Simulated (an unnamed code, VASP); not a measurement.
# Cross-check of CsI between VASP and the unnamed code, part 2 of 2

One calculation is typed for both programs; each brings its own data sets and cutoff. How far apart do they land?

VASP 6.6.1 and the unnamed code.

So far. Step 2 (VASP: band structure, LDA): The run ends at a pressure of -1.37 GPa.

### Step 6. VASP: band structure, PBE

Level of this step: PBE; plane waves and PAW (Cs_sv, I) (VASP).

The same cell, functional, mesh and smearing now go to VASP, with its own data sets and cutoff.

INCAR reads:

```
SYSTEM = CsI
PREC = Accurate
ENCUT = 350
EDIFF = 1E-06
NELM = 100
ISMEAR = 0
SIGMA = 0.03
LREAL = .FALSE.
ALGO = Normal
GGA = PE
NBANDS = 20
LORBIT = 11
LWAVE = .FALSE.
LCHARG = .FALSE.
KPAR = 4
```

POSCAR reads:

```
CsI
1.0
    4.5667000000      0.0000000000      0.0000000000
    0.0000000000      4.5667000000      0.0000000000
    0.0000000000      0.0000000000      4.5667000000
Cs I
1 1
Direct
    0.0000000000      0.0000000000      0.0000000000
    0.5000000000      0.5000000000      0.5000000000
```

KPOINTS reads:

```
Automatic mesh
0
Gamma
6 6 6
0 0 0
```

KPOINTS_OPT reads:

```
Line mode
10
Line-mode
Reciprocal
  0.00000000   0.00000000   0.00000000 GAMMA
  0.00000000   0.50000000   0.00000000 X

  0.00000000   0.50000000   0.00000000 X
  0.50000000   0.50000000   0.00000000 M

  0.50000000   0.50000000   0.00000000 M
  0.00000000   0.00000000   0.00000000 GAMMA

  0.00000000   0.00000000   0.00000000 GAMMA
  0.50000000   0.50000000   0.50000000 R

  0.50000000   0.50000000   0.50000000 R
  0.00000000   0.50000000   0.00000000 X

  0.50000000   0.50000000   0.00000000 M
  0.50000000   0.50000000   0.50000000 R
```

Potentials, in the order of the species: Cs_sv and I (PBE family, release 64).

The run is started by

```bash
$ mpirun -np 4 vasp_std
```

Numbers of over 12 decimals in the logs are rounded to 6 here.

The log of the run:

```text
[banner, memory and clock lines left out]
running    4 mpi-ranks, on    1 nodes
[...]
LDA part: xc-table for (Slater+PW92), standard interpolation
 POSCAR, INCAR and KPOINTS ok, starting setup
[...]
entering main loop
       N       E                     dE             d eps       ncg     rms          rms(c)
DAV:   1     0.678884135430E+02    0.67888E+02   -0.48002E+03   800   0.492E+02
DAV:   2    -0.987324052110E-01   -0.67987E+02   -0.63352E+02  1060   0.107E+02
DAV:   3    -0.549729050180E+01   -0.53986E+01   -0.53761E+01   996   0.309E+01
DAV:   4    -0.556637639538E+01   -0.69086E-01   -0.69079E-01  1076   0.412E+00
[...]
DAV:  11    -0.542719314143E+01    0.17545E-04   -0.29083E-05   912   0.206E-02    0.152E-02
DAV:  12    -0.542719445580E+01   -0.13144E-05   -0.51678E-06   892   0.996E-03    0.105E-02
DAV:  13    -0.542719396247E+01    0.49332E-06   -0.57695E-07   740   0.373E-03
   1 F= -.54271940E+01 E0= -.54271940E+01  d E =-.126168E-24
 Start KPOINTS_OPT (optional k-point list driver)
k-point batch [1-20\60]
       N       E                     dE             ncg
DAV:   1    -0.423366820618E+03   -0.50444E+04      800
DAV:   2    -0.179089386186E+04   -0.13675E+04     1028
DAV:   3    -0.189758353290E+04   -0.10669E+03     1000
DAV:   4    -0.189893022284E+04   -0.13467E+01     1016
DAV:   5    -0.189893991406E+04   -0.96912E-02      924
DAV:   6    -0.189894021549E+04   -0.30143E-03     1096
DAV:   7    -0.189894021879E+04   -0.32910E-05      824
DAV:   8    -0.189894021890E+04   -0.11134E-06      668
[...]
k-point batch [41-60\60]
       N       E                     dE             ncg
DAV:   1    -0.578429340545E+03   -0.83908E+04      800
DAV:   2    -0.186110737633E+04   -0.12827E+04     1084
DAV:   3    -0.195715565495E+04   -0.96048E+02     1024
DAV:   4    -0.195834266291E+04   -0.11870E+01     1120
DAV:   5    -0.195834706017E+04   -0.43973E-02      988
DAV:   6    -0.195834718242E+04   -0.12224E-03     1144
DAV:   7    -0.195834718345E+04   -0.10362E-05      876
DAV:   8    -0.195834718348E+04   -0.32779E-07      624
```

Parts of OUTCAR (step 6):

```text
  Total        0.4568750      0.4568750      0.4568750      0.0000000      0.0000000      0.0000000
  in kB        7.6860022      7.6860022      7.6860022      0.0000000      0.0000000      0.0000000
  external PRESSURE =       7.6860022 kB  Pullay stress =       0.0000000 kB

  FREE ENERGIE OF THE ION-ELECTRON SYSTEM (eV)
  ---------------------------------------------------
  free  energy   TOTEN  =        -5.4271939625 eV

  energy  without entropy=       -5.4271939625  energy(sigma->0) =       -5.42719396

[... 3 parts as in an earlier step ...]

[... 1 further part left out ...]
[key lines of the parts left out:]
E-fermi :   1.0234
```

The run ends at a pressure of 0.77 GPa.

### Step 7. Side by side

What differs besides the data sets and the points named for the pairs above, as far as they apply: VASP leaves aspherical gradient terms in its spheres out (LASPH is not set), the unnamed code keeps them. Total energies have different zeros and are not compared.

Both answers:

```tsv
quantity	unnamed code	VASP	difference
pressure (GPa)	0.75	0.77	-0.01
gap over the path points (eV)	3.890	3.876	+0.014
```

Levels at points of the path, from each program's valence-band top (eV; 4 filled, then empty):

```tsv
k (reciprocal lattice)	unnamed code	VASP
0.000 0.000 0.000	-7.07 -0.09 -0.09 -0.09 3.89 4.20 4.20	-7.09 -0.09 -0.09 -0.09 3.88 4.18 4.18
0.000 0.111 0.000	-7.07 -0.32 -0.10 -0.10 4.17 4.27 4.47	-7.08 -0.32 -0.11 -0.11 4.16 4.25 4.46
0.000 0.222 0.000	-7.05 -0.81 -0.15 -0.15 4.49 4.81 5.22	-7.07 -0.81 -0.15 -0.15 4.47 4.80 5.22
0.000 0.333 0.000	-7.03 -1.26 -0.20 -0.20 4.82 5.63 6.10	-7.04 -1.27 -0.20 -0.20 4.80 5.62 6.10
0.000 0.444 0.000	-7.01 -1.52 -0.23 -0.23 5.15 6.36 6.68	-7.03 -1.53 -0.24 -0.24 5.14 6.35 6.67
0.000 0.500 0.000	-7.01 -1.55 -0.24 -0.24 5.21 6.50 6.74	-7.03 -1.56 -0.24 -0.24 5.20 6.49 6.73
0.111 0.500 0.000	-7.00 -1.47 -0.33 -0.21 5.26 6.21 6.58	-7.02 -1.48 -0.33 -0.22 5.25 6.21 6.58
0.222 0.500 0.000	-6.99 -1.27 -0.53 -0.14 5.07 5.66 6.76	-7.01 -1.28 -0.54 -0.15 5.06 5.65 6.77
0.333 0.500 0.000	-6.98 -1.03 -0.73 -0.06 4.62 5.21 6.42	-7.00 -1.04 -0.73 -0.07 4.60 5.20 6.40
0.444 0.500 0.000	-6.97 -0.88 -0.84 -0.01 4.30 4.97 6.15	-6.99 -0.88 -0.85 -0.01 4.29 4.95 6.13
```

Among the levels compared (up to four filled and three empty ones at each point), filled levels agree within 19 meV and empty ones within 18 meV. The unnamed code's pressure holds a Pulay correction of 0.01 GPa; VASP's holds none.

### Step 8. The unnamed code: dielectric response, LDA

The response to a field tests empty states and converges slowly with the mesh.

input.yaml reads:

```yaml
crystal:
  lattice:
    - [4.5667, 0.0, 0.0]
    - [0.0, 4.5667, 0.0]
    - [0.0, 0.0, 4.5667]
  atoms:
    - { symbol: Cs, position: [0.0, 0.0, 0.0] }
    - { symbol: I, position: [0.5, 0.5, 0.5] }
hamiltonian:
  xc: lda
  pseudopotentials: { kind: paw }
kpoints:
  mp_grid: { grid: [6, 6, 6] }
scf:
  occupations: { method: fixed }
dielectric:
  method: response
```

The run is started by

```bash
$ dft run input.yaml --threads 2 --pin off --max-ram 4608MiB --backend cpu --events-out ev --progress --plain --runs-dir out
```

The log of the run:

```text
[...]
Crystal: 2 atoms, lattice volume = 95.237 Å³
Basis set: ecut = 420 eV, 1863 PW (Γ), exchange–correlation on 64×64×64 points (8 copies of the dense FFT grid, shifted against one another)
Bands: 17, of which v1, the nominal top of the filled ones, is band 13 counted from 1 (12 counted from 0)
Symmetry: 48 space group operations
k-points: 40 of 216 (irreducible under 8 space group operations, time reversal used)
[...]
site 0:
         1.31865   -0.00000    0.00000
         0.00000    1.31865    0.00000
        -0.00000    0.00000    1.31865
    site 1:
        -1.31865    0.00000    0.00000
        -0.00000   -1.31865    0.00000
         0.00000    0.00000   -1.31865
  Z* charge neutrality: 3.692e-3 e pre-enforcement
  solved inside a basis spanned on kpoints, on 6×6×6 k-points, its susceptibility summed on 10×10×10: ε∞ is read to err by 8.5e-3, Z* by 2.0e-2 e (field_mesh: kpoints solves on kpoints); Z* is corrected for what the basis lacks
[key lines of the parts left out:]
SCF converged after 8 iterations
Free energy (F): -12863.855260 eV
Fermi energy:    3.698263 eV
```

Run time: 29 s. Hardware: 2 threads of Arm Neoverse N1, shared host; peak memory 0.54 GiB; 55 s of CPU time.

### Step 9. VASP: dielectric response, LDA

The same cell, functional (in two slightly different forms) and mesh now go to VASP, with its own data sets and cutoff.

INCAR reads:

```
SYSTEM = CsI
PREC = Accurate
ENCUT = 350
EDIFF = 1E-08
NELM = 100
ISMEAR = 0
SIGMA = 0.01
LREAL = .FALSE.
ALGO = Normal
GGA = CA
NBANDS = 14
LORBIT = 11
LWAVE = .FALSE.
LCHARG = .FALSE.
KPAR = 4
LEPSILON = .TRUE.
```

POSCAR is that of step 6.

KPOINTS is that of step 6.

Potentials, in the order of the species: Cs_sv and I (LDA family, release 64).

The run is started by

```bash
$ mpirun -np 4 vasp_std
```

The log of the run:

```text
[... set-up lines as in an earlier step ...]
 entering main loop
       N       E                     dE             d eps       ncg     rms          rms(c)
DAV:   1     0.713030170424E+02    0.71303E+02   -0.49494E+03   560   0.702E+02
DAV:   2    -0.308990006217E+00   -0.71612E+02   -0.66872E+02   816   0.134E+02
DAV:   3    -0.620890304833E+01   -0.58999E+01   -0.58759E+01   758   0.415E+01
DAV:   4    -0.629121441000E+01   -0.82311E-01   -0.82304E-01   710   0.613E+00
[...]
DAV:  12    -0.614228860302E+01    0.13838E-05   -0.48529E-06   644   0.128E-02    0.212E-03
DAV:  13    -0.614228862183E+01   -0.18809E-07   -0.24451E-07   650   0.272E-03    0.394E-04
DAV:  14    -0.614228862560E+01   -0.37727E-08   -0.10173E-08   502   0.581E-04
   1 F= -.61422886E+01 E0= -.61422886E+01  d E =-.368422E-14
 Linear response reoptimize wavefunctions to high precision
DAV:   1    -0.614228862399E+01    0.16065E-08   -0.38937E-09   656   0.305E-04
DAV:   2    -0.614228862401E+01   -0.21600E-10   -0.16183E-10   334   0.737E-05
 Linear response G [H, r] |phi>, progress :
  Direction:   1
[...]
RMM:  14    -0.703958853736E+00   -0.17654E-06   -0.14912E-09   539   0.285E-05    0.320E-05
RMM:  15    -0.703958996695E+00   -0.14296E-06   -0.16972E-09   428   0.299E-05    0.318E-06
 change of polarisation eV/A/(eV/A) component  2 :    -0.054     1.280     0.087
 dielectric tensor                  component  2 :    -0.103     3.432     0.166
 Linear response to external field, progress :
  Direction:   3
       N       E                     dE             d eps       ncg     rms          rms(c)
RMM:   1    -0.756986415145E+00   -0.75699E+00   -0.19204E+00  2379   0.304E+00
RMM:   2    -0.755544769860E+00    0.14416E-02   -0.15328E-02  1891   0.538E-01    0.179E+00
RMM:   3    -0.674783048424E+00    0.80762E-01   -0.10433E-01  1791   0.131E+00    0.857E-01
RMM:   4    -0.686532659145E+00   -0.11750E-01   -0.92719E-02  1801   0.120E+00    0.193E-01
[...]
RMM:  13    -0.703958686463E+00    0.13624E-05    0.23111E-08  1387   0.855E-05    0.946E-05
RMM:  14    -0.703958852761E+00   -0.16630E-06    0.19214E-09   532   0.275E-05    0.320E-05
RMM:  15    -0.703958992326E+00   -0.13957E-06    0.23709E-09   416   0.287E-05    0.268E-06
 change of polarisation eV/A/(eV/A) component  3 :     0.015     0.018     1.280
 dielectric tensor                  component  3 :     0.029     0.034     3.432
 Born effective charges drift removed
```

Parts of OUTCAR (step 9):

```text
  Total       -0.8131134     -0.8131134     -0.8131134      0.0000000      0.0000000      0.0000000
  in kB      -13.6789967    -13.6789967    -13.6789967      0.0000000      0.0000000      0.0000000
  external PRESSURE =     -13.6789967 kB  Pullay stress =       0.0000000 kB

 MACROSCOPIC STATIC DIELECTRIC TENSOR (including local field effects in DFT)
 ------------------------------------------------------
           3.432468     0.000000     0.000000
           0.000000     3.432468     0.000000
           0.000000    -0.000000     3.432468
 ------------------------------------------------------

[... 2 parts as in an earlier step ...]

[... 1 further part left out ...]
```

### Step 10. Differences

What differs besides the data sets and the points named for the pairs above, as far as they apply: VASP's response is taken on the typed mesh, the unnamed code refines its own for the field response alone. Total energies have different zeros and are not compared.

The two programs side by side:

```tsv
quantity	unnamed code	VASP	difference
ε∞ xx	3.42	3.43	-0.29 %
ε∞ yy	3.42	3.43	-0.29 %
ε∞ zz	3.42	3.43	-0.29 %
Born charge of Cs1 (mean of the diagonal) (e)	1.32	1.32	0.00
Born charge of I2 (mean of the diagonal) (e)	-1.32	-1.32	0.00
```

### Step 11. What came out

```
difference in gap over the path points (band structure, LDA) : -0.0073 eV
difference in gap over the path points (band structure, PBE) : 0.014 eV
difference in ε∞ xx (dielectric response, LDA)               : -0.29 %
```

**Reading.** The difference in gap over the path points is 0.014 eV (band structure, PBE), within the 0.08 eV picked in this series as the mark of a large difference. 2 further runs on this material are not shown. How closely two codes agree says nothing of how well the functional describes the real material.

[Lines on the potential files, build, host, timing and source positions are cut from VASP's logs without a mark.]

[Logs are printed without paths, hosts, clocks, repeated set-up lines and the standing remarks that a program may print on its own settings, such as how far it seeks lower states.]

[Hosts, paths, dates, database ids (printed as entryN), source tags and the programs' standing remarks are cut or masked in the printed files.]
